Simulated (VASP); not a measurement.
SrMg, 2 atoms in the cell. The structure is trigonal, space group R-3m (No. 166). Conventional cell: a = 4.084 Å, b = 4.084 Å, c = 16.567 Å, α = 90.00°, β = 90.00°, γ = 120.00°. Sr (site symmetry -3m) has 6 Mg at 3.63 Å and 6 Sr at 4.08 Å as nearest neighbours. Mg (site symmetry -3m) has 6 Sr at 3.63 Å and 6 Mg at 4.08 Å as nearest neighbours. The cell comes from a database or a generator and needn't be the stable form of this composition.

```yaml
Program: VASP 6.6.1
Task: relaxation of cell and atoms
Functional: revPBE
Dispersion: D4
Potentials_or_basis: VASP PAW PBE potentials, release 64 (Sr_sv, Mg)
Cutoff: 600 eV
k_mesh: 8 × 8 × 8
Occupations: fermi-dirac, width 0.05 eV
Spin: no spin polarisation
Further_INCAR_settings: ALGO = Normal; EDIFF = 1e-06; IBRION = 2; EDIFFG = -0.01; NSW = 60; ISIF = 3
```

Potentials or basis: VASP PAW PBE potentials, release 64 (Sr_sv, Mg).

The run is started by

```console
$ cat potpaw_PBE.64/Sr_sv/POTCAR potpaw_PBE.64/Mg/POTCAR > POTCAR
$ mpirun -np 1 vasp_std > vasp.out
```

Hardware: 1 thread of AMD EPYC 9R45 96-Core Processor (Zen 5), with other jobs on the host.

How long does it take, and how much memory?

Run time: 5 min on 1 thread of AMD EPYC 9R45 96-Core Processor (Zen 5), on a shared host, peak memory 0.37 GiB. Counts: scf iterations 62, k points 65, ion steps 8.
